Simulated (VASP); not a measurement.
# Te3W (P4/mmm) in VASP: a series of runs

Runs on Te3W. Level: PBEsol. Tasks: single point.

Everything below comes from runs of VASP 6.6.1. Logs are shortened: lines on timing, memory, paths and dates and some standing lists are left out, and cuts for length are marked.

## (1) The cell of the first run

It takes space group P4/mmm (No. 123, tetragonal). Conventional cell: a = 3.092 Å, b = 3.092 Å, c = 12.895 Å, α = 90.00°, β = 90.00°, γ = 90.00°. Te (site symmetry 4mm) is surrounded by 1 W at 2.61 Å. Te (site symmetry 4/mmm) is surrounded by 4 Te at 3.09 Å. W (site symmetry 4/mmm) is surrounded by 2 Te at 2.61 Å.

The cell comes from a database or a generator and needn't be the stable form of this composition.

## (2) Single point, PBEsol (Au replaced by W, lengths x 1.028, strained and moved within the space group)

INCAR reads:

```
SYSTEM = Te3W
ALGO = Normal
EDIFF = 1E-6
ENCUT = 520
GGA = PS
ISIF = 2
ISMEAR = 0
LASPH = .True.
LCHARG = .False.
LREAL = .False.
LWAVE = .False.
NBANDS = 24
NELM = 100
PREC = Accurate
SIGMA = 0.1
```

KPOINTS reads:

```
k-points
0
Gamma
  6 6 2
  0 0 0
```

POSCAR reads:

```
Te3W
1.0
    3.0919485715      0.0000000000      0.0000000000
    0.0000000000      3.0919485715      0.0000000000
    0.0000000000      0.0000000000     12.8950438578
Te W
3 1
Direct
    0.0000000000      0.0000000000      0.2024947600
    0.0000000000      0.0000000000      0.5000000000
    0.0000000000      0.0000000000      0.7975052400
    0.0000000000      0.0000000000      0.0000000000
```

Potentials or basis: VASP PAW PBE potentials, release 64 (Te, W_sv).

Started as:

```sh
$ cat potpaw_PBE.64/Te/POTCAR potpaw_PBE.64/W_sv/POTCAR > POTCAR
$ mpirun -np 1 vasp_std > vasp.out
```

OUTCAR:

```text
SYSTEM = Te3W
   EDIFF = 1E-6
   ENCUT = 520
   GGA = PS
   ISIF = 2
   ISMEAR = 0
   LASPH = .True.
   LREAL = .False.
   NELM = 100
   PREC = Accurate

 ion  position               nearest neighbor table
   1  0.000  0.000  0.202-   4 2.61
   2  0.000  0.000  0.500-
   3  0.000  0.000  0.798-   4 2.61
   4  0.000  0.000  0.000-   1 2.61   3 2.61

  LATTYP: Found a simple tetragonal cell.
 ALAT       =     3.0919485715
 C/A-ratio  =     4.1705233964

  Lattice vectors:

 A1 = (   3.0919485715,   0.0000000000,   0.0000000000)
 A2 = (   0.0000000000,   3.0919485715,   0.0000000000)
 A3 = (   0.0000000000,   0.0000000000,  12.8950438578)

Analysis of symmetry for initial positions (statically):
=====================================================================
 Subroutine PRICEL returns:
 Original cell was already a primitive cell.

 Routine SETGRP: Setting up the symmetry group for a
 simple tetragonal supercell.

 Subroutine GETGRP returns: Found 16 space group operations
 (whereof 16 operations were pure point group operations)
 out of a pool of 16 trial point group operations.

The static configuration has the point symmetry D_4h.

Analysis of symmetry for dynamics (positions and initial velocities):
=====================================================================
 Subroutine PRICEL returns:
 Original cell was already a primitive cell.

 Routine SETGRP: Setting up the symmetry group for a
 simple tetragonal supercell.

 Subroutine GETGRP returns: Found 16 space group operations
 (whereof 16 operations were pure point group operations)
 out of a pool of 16 trial point group operations.

The dynamic configuration has the point symmetry D_4h.

 Subroutine INISYM returns: Found 16 space group operations
 (whereof 16 operations are pure point group operations),
 and found     1 'primitive' translations

----------------------------------------------------------------------------------------

                                     Primitive cell

  volume of cell :     123.2785

  direct lattice vectors                    reciprocal lattice vectors
     3.091948572  0.000000000  0.000000000     0.323420645  0.000000000  0.000000000
     0.000000000  3.091948572  0.000000000     0.000000000  0.323420645  0.000000000
     0.000000000  0.000000000 12.895043858     0.000000000  0.000000000  0.077549174

  length of vectors
     3.091948572  3.091948572 12.895043858     0.323420645  0.323420645  0.077549174

  position of ions in fractional coordinates (direct lattice)
     0.000000000  0.000000000  0.202494760
     0.000000000  0.000000000  0.500000000
     0.000000000  0.000000000  0.797505240
     0.000000000  0.000000000  0.000000000

  ion indices of the primitive-cell ions
   primitive index   ion index
                 1           1
                 2           2
                 3           3
                 4           4

----------------------------------------------------------------------------------------

 KPOINTS: k-points

Automatic generation of k-mesh.
 Grid dimensions read from file:
 generate k-points for:    6    6    2

 Generating k-lattice:

  Cartesian coordinates                     Fractional coordinates (reciprocal lattice)
     0.053903441  0.000000000  0.000000000     0.166666667  0.000000000  0.000000000
     0.000000000  0.053903441  0.000000000     0.000000000  0.166666667  0.000000000
     0.000000000  0.000000000  0.038774587     0.000000000  0.000000000  0.500000000

  Length of vectors
     0.053903441  0.053903441  0.038774587

  Shift w.r.t. Gamma in fractional coordinates (k-lattice)
     0.000000000  0.000000000  0.000000000

 Subroutine IBZKPT returns following result:
 ===========================================

 Found     20 irreducible k-points:

 Following reciprocal coordinates:
            Coordinates               Weight
  0.000000  0.000000  0.000000      1.000000
  0.166667  0.000000  0.000000      4.000000
  0.333333  0.000000  0.000000      4.000000
  0.500000  0.000000  0.000000      2.000000
  0.166667  0.166667  0.000000      4.000000
  0.333333  0.166667  0.000000      8.000000
[... 12 lines left out ...]
  0.500000  0.333333  0.500000      4.000000
  0.500000  0.500000  0.500000      1.000000
   k-points           NKPTS =     20   k-points in BZ     NKDIM =     20   number of bands    NBANDS=     24
   number of dos      NEDOS =    301   number of ions     NIONS =      4
   total plane-waves  NPLWV =  55296
   dimension x,y,z NGX =    24 NGY =   24 NGZ =   96
   dimension x,y,z NGXF=    48 NGYF=   48 NGZF=  192
   ions per type =               3   1
   NGX,Y,Z   is equivalent  to a cutoff of  12.90, 12.90, 12.38 a.u.
   NGXF,Y,Z  is equivalent  to a cutoff of  25.81, 25.81, 24.75 a.u.
 SYSTEM =  Te3W
   PREC   = accura    normal or accurate (medium, high low for compatibility)
   ISTART =      0    job   : 0-new  1-cont  2-samecut
   ICHARG =      2    charge: 1-file 2-atom 10-const
   ISPIN  =      1    spin polarized calculation?
   LNONCOLLINEAR =      F non collinear calculations
   LSORBIT =      F    spin-orbit coupling
   LASPH  =      T    aspherical Exc in radial PAW
   ENCUT  =  520.0 eV  38.22 Ry    6.18 a.u.   5.75  5.75 23.98*2*pi/ulx,y,z
   NELM   =    100;   NELMIN=  2; NELMDL= -5     # of ELM steps
   EDIFF  = 0.1E-05   stopping-criterion for ELM
   LREAL  =      F    real-space projection
   EDIFFG = 0.1E-04   stopping-criterion for IOM
   NSW    =      0    number of steps for IOM
   IBRION =     -1    ionic relax: 0-MD 1-quasi-New 2-CG
   NFREE  =      0    steps in history (QN), initial steepest desc. (CG)
   ISIF   =      2    stress and relaxation
   ISYM   =      2    0-nonsym 1-usesym 2-fastsym
   POTIM  = 0.5000    time-step for ionic-motion
   TEBEG  =    0.0;   TEEND  =   0.0 temperature during run
   PSTRESS=    0.0 pullay stress
   NELECT =      32.0000    total number of electrons
   NUPDOWN=      -1.0000    fix difference up-down
   EMIN   =  10.00;   EMAX   =-10.00  energy-range for DOS
   EFERMI =   0.00;   METHOD = LEGACY
   ISMEAR =     0;   SIGMA  =   0.10  broadening in eV -4-tet -1-fermi 0-gaus
   EFERMI_NEDOS =   21; number of points for ismear=-14 and -15
   IALGO  =     38    algorithm
   IMIX   =      4    mixing-type and parameters
     AMIX     =   0.40;   BMIX     =  1.00
     AMIX_MAG =   1.60;   BMIX_MAG =  1.00
  volume/ion in A,a.u.               =      30.82       207.98
  Fermi-wavevector in a.u.,A,eV,Ry     =   1.044309  1.973458 14.838261  1.090581
  Thomas-Fermi vector in A             =   2.179056
   LORBIT       =      0    0 simple, 1 ext, 2 COOP (PROOUT), +10 PAW based schemes
   GGA     = PS    functional components
   LHFCALC =     F    Hartree Fock is set to
   AEXX    =    0.0000 exact exchange contribution
   IVDW    =     0    specifies the selected vdW correction
   LEPSILON=     F    determine dielectric tensor
   LRPA    =     F    only Hartree local field effects (RPA)
 non-spin polarized calculation
 Gauss-broadening in eV      SIGMA  =   0.10
  energy-cutoff  :      520.00
  volume of cell :      123.28
 maximum number of plane-waves:      3352
 NGX is ok and might be reduce to    24
   NGX = 11   NGY = 11   NGZ = 47

 number of electron      32.0000003 magnetization

 Free energy of the ion-electron system (eV)
  ---------------------------------------------------
  ext. energy  EPLUGINS =         0.00000000
  ---------------------------------------------------
  free energy    TOTEN  =       -21.03508123 eV

  energy without entropy =      -21.00324836  energy(sigma->0) =      -21.01916479

 E-fermi :   5.9260     XC(G=0):  -9.6751

 val. band max:        5.9207344683   @ k =   0.3333   0.1667   0.5000
 cond. band min:       5.9311420576   @ k =   0.3333   0.0000   0.5000
 fundamental gap:      0.0104075893
 Fermi energy:         5.9259790163

 k-point     1 :       0.0000    0.0000    0.0000
  band No.  band energies     occupation
      1     -68.1120      2.00000
      2     -32.3841      2.00000
      3     -32.0815      2.00000
      4     -32.0815      2.00000
      5      -7.5600      2.00000
      6      -7.2546      2.00000
[... 16 lines left out ...]
     23      11.9684      0.00000
     24      12.8398      0.00000

 k-point     2 :       0.1667    0.0000    0.0000
  band No.  band energies     occupation
      1     -68.1092      2.00000
      2     -32.3776      2.00000
      3     -32.1471      2.00000
      4     -32.0763      2.00000
      5      -7.1955      2.00000
      6      -6.8888      2.00000
[... 16 lines left out ...]
     23      12.5772      0.00000
     24      13.3131      0.00000

 k-point     3 :       0.3333    0.0000    0.0000
  band No.  band energies     occupation
      1     -68.1035      2.00000
      2     -32.3645      2.00000
      3     -32.2761      2.00000
      4     -32.0657      2.00000
      5      -6.2409      2.00000
      6      -5.9154      2.00000
[... 16 lines left out ...]
     23      10.8832      0.00000
     24      11.2615      0.00000

 k-point     4 :       0.5000    0.0000    0.0000
  band No.  band energies     occupation
      1     -68.1007      2.00000
      2     -32.3580      2.00000
      3     -32.3397      2.00000
      4     -32.0605      2.00000
      5      -5.5288      2.00000
      6      -5.1628      2.00000
[... 16 lines left out ...]
     23      10.6609      0.00000
     24      11.5985      0.00000

 k-point     5 :       0.1667    0.1667    0.0000
  band No.  band energies     occupation
      1     -68.1064      2.00000
      2     -32.3711      2.00000
      3     -32.1428      2.00000
      4     -32.1400      2.00000
      5      -6.8308      2.00000
      6      -6.5223      2.00000
[... 16 lines left out ...]
     23      13.0554      0.00000
     24      13.7715      0.00000

 k-point     6 :       0.3333    0.1667    0.0000
  band No.  band energies     occupation
      1     -68.1007      2.00000
      2     -32.3582      2.00000
      3     -32.2697      2.00000
      4     -32.1300      2.00000
      5      -5.8751      2.00000
      6      -5.5462      2.00000
[... 16 lines left out ...]
     23      11.2286      0.00000
     24      11.6945      0.00000
[... 271 lines left out ...]
 k-point    17 :       0.5000    0.1667    0.5000
  band No.  band energies     occupation
      1     -68.0979      2.00000
      2     -32.3517      2.00000
      3     -32.3329      2.00000
      4     -32.1244      2.00000
      5      -5.1361      2.00000
      6      -4.8469      2.00000
[... 16 lines left out ...]
     23      10.2154      0.00000
     24      11.7553      0.00000

 k-point    18 :       0.3333    0.3333    0.5000
  band No.  band energies     occupation
      1     -68.0951      2.00000
      2     -32.3455      2.00000
      3     -32.2582      2.00000
      4     -32.2554      2.00000
      5      -4.8872      2.00000
      6      -4.6133      2.00000
[... 16 lines left out ...]
     23      11.2418      0.00000
     24      11.7606      0.00000

 k-point    19 :       0.5000    0.3333    0.5000
  band No.  band energies     occupation
      1     -68.0923      2.00000
      2     -32.3392      2.00000
      3     -32.3192      2.00000
      4     -32.2503      2.00000
      5      -4.1648      2.00000
      6      -3.8317      2.00000
[... 16 lines left out ...]
     23      10.3212      0.00000
     24      10.4498      0.00000

 k-point    20 :       0.5000    0.5000    0.5000
  band No.  band energies     occupation
      1     -68.0895      2.00000
      2     -32.3329      2.00000
      3     -32.3124      2.00000
      4     -32.3124      2.00000
      5      -3.4251      2.00000
      6      -3.0109      2.00000
[... 16 lines left out ...]
     23       9.9039      0.00000
     24       9.9039      0.00000

------------------------ aborting loop because EDIFF is reached ----------------------------------------

  FORCE on cell =-STRESS in cart. coord.  units (eV):
  Direction    XX          YY          ZZ          XY          YZ          ZX
  --------------------------------------------------------------------------------------
  -------------------------------------------------------------------------------------
  Total       -6.2498703     -6.2498703      2.7007329      0.0000000      0.0000000      0.0000000
  in kB      -81.2258458    -81.2258458     35.0998185      0.0000000      0.0000000      0.0000000
  external PRESSURE =     -42.4506243 kB  Pullay stress =       0.0000000 kB

 VOLUME and BASIS-vectors are now :
 -----------------------------------------------------------------------------
  energy-cutoff  :      520.00
  volume of cell :      123.28
      direct lattice vectors                 reciprocal lattice vectors
     3.091948572  0.000000000  0.000000000     0.323420645  0.000000000  0.000000000
     0.000000000  3.091948572  0.000000000     0.000000000  0.323420645  0.000000000
     0.000000000  0.000000000 12.895043858     0.000000000  0.000000000  0.077549174

 POSITION                                       TOTAL-FORCE (eV/Angst)
 -----------------------------------------------------------------------------------
      0.00000      0.00000      2.61118         0.000000     -0.000000      0.594364
      0.00000      0.00000      6.44752        -0.000000     -0.000000     -0.000000
      0.00000      0.00000     10.28387        -0.000000      0.000000     -0.594364
      0.00000      0.00000      0.00000        -0.000000     -0.000000     -0.000000
 -----------------------------------------------------------------------------------
    total drift:                                0.000000     -0.000000      0.000000

  FREE ENERGIE OF THE ION-ELECTRON SYSTEM (eV)
  ---------------------------------------------------
  free  energy   TOTEN  =       -21.0350812286 eV

  energy  without entropy=      -21.0032483561  energy(sigma->0) =      -21.01916479
```

Run time: 39 s. Hardware: 1 thread of Intel Xeon Platinum 8124M at 3.00GHz (Skylake/Cascade Lake), shared host; peak memory 0.25 GiB.

What came out:

| Property | Result |
| --- | --- |
| Free energy | -21.0351 eV |
| Pressure | -4.2 GPa |
| Largest force | 0.594 eV/Å |
| Band gap on the k mesh | none (metal or under the smearing width) |

Forces in eV/Å, atoms in the order of the input:
```
Te   0.000  0.000  0.594
Te   0.000  0.000  0.000
Te   0.000  0.000 -0.594
W    0.000  0.000  0.000
```

Levels at points of the mesh, in eV from the Fermi level:
| k point | band 13 | band 14 | band 15 | band 16 | band 17 | band 18 | band 19 | band 20 |
| --- | --- | --- | --- | --- | --- | --- | --- | --- |
| (0.00, 0.00, 0.00) | 0.40 | 0.40 | 2.23 | 2.23 | 2.37 | 2.69 | 2.69 | 2.69 |
| (0.50, 0.00, 0.00) | -2.01 | -1.16 | -0.47 | 0.87 | 0.96 | 0.98 | 3.61 | 3.68 |
| (0.50, 0.50, 0.00) | -3.61 | -2.40 | -2.33 | -0.71 | -0.29 | -0.29 | 1.28 | 2.77 |
| (0.00, 0.00, 0.50) | 0.40 | 0.40 | 2.26 | 2.26 | 2.63 | 2.63 | 2.69 | 3.43 |
| (0.50, 0.00, 0.50) | -1.94 | -1.13 | -1.07 | 0.80 | 0.96 | 0.98 | 3.77 | 3.90 |
| (0.50, 0.50, 0.50) | -3.64 | -2.54 | -2.33 | -0.27 | -0.27 | -0.12 | 0.66 | 2.62 |

Caveat: the PAW data sets were made with another functional, which shifts forces and pressure a little; this functional lacks dispersion, which binds the layers, so the pressure and a relaxed spacing across them are unreliable.

## (3) Single point, PBEsol (Au replaced by W, lengths x 1.028, strained and moved within the space group)

INCAR reads:

```
PREC = Accurate
ENCUT = 520
EDIFF = 1E-6
ISMEAR = 0
SIGMA = 0.1
LREAL = F
LASPH = T
NELM = 100
ALGO = Normal
ISIF = 2
LWAVE = F
LCHARG = T
GGA = PS
LELF = T
LVHAR = T
NBANDS = 24
```

KPOINTS reads:

```
regular mesh
0
Gamma
  14 14 4
```

POSCAR is that of step 2.

Potentials or basis: VASP PAW PBE potentials, release 64 (Te, W_sv).

Started as:

```sh
$ cat potpaw_PBE.64/Te/POTCAR potpaw_PBE.64/W_sv/POTCAR > POTCAR
$ mpirun -np 1 vasp_std > vasp.out
```

It took 2.6 min on 1 thread of Intel Xeon Platinum 8124M at 3.00GHz (Skylake/Cascade Lake), shared host; peak memory 0.43 GiB.

The run converged. Its results:

```yaml
Free_energy: -21.2216 eV
Pressure: -4.1 GPa
Largest_force: 0.812 eV/Å
Band_gap_on_the_k_mesh: none (metal or under the smearing width)
```

Forces in eV/Å, atoms in the order of the input:
```
Te   0.000  0.000  0.812
Te   0.000  0.000  0.000
Te   0.000  0.000 -0.812
W    0.000  0.000  0.000
```

Stress tensor (GPa, compression positive):
```
-8.82  0.00  0.00
 0.00 -8.82  0.00
 0.00  0.00  5.34
```

Levels at points of the mesh, in eV from the Fermi level:
| k point | band 12 | band 13 | band 14 | band 15 | band 16 | band 17 | band 18 | band 19 | band 20 | band 21 |
| --- | --- | --- | --- | --- | --- | --- | --- | --- | --- | --- |
| (0.00, 0.00, 0.00) | -2.07 | 0.30 | 0.30 | 2.14 | 2.14 | 2.32 | 2.57 | 2.78 | 2.78 | 3.30 |
| (0.50, 0.00, 0.00) | -2.59 | -2.12 | -1.26 | -0.45 | 0.75 | 0.84 | 0.88 | 3.60 | 3.64 | 3.78 |
| (0.50, 0.50, 0.00) | -3.53 | -3.53 | -2.48 | -2.46 | -0.73 | -0.38 | -0.38 | 1.32 | 2.67 | 2.84 |
| (0.00, 0.00, 0.50) | -2.07 | 0.30 | 0.30 | 2.17 | 2.17 | 2.57 | 2.72 | 2.72 | 3.34 | 3.34 |
| (0.50, 0.00, 0.50) | -2.16 | -2.02 | -1.23 | -1.01 | 0.69 | 0.84 | 0.88 | 3.79 | 3.80 | 3.92 |
| (0.50, 0.50, 0.50) | -3.55 | -3.55 | -2.61 | -2.46 | -0.37 | -0.37 | -0.19 | 0.73 | 2.56 | 3.13 |

Caveat: the PAW data sets were made with another functional, which shifts forces and pressure a little; this functional lacks dispersion, which binds the layers, so the pressure and a relaxed spacing across them are unreliable. Spin-orbit coupling is left out, which matters for the levels of Te, W.
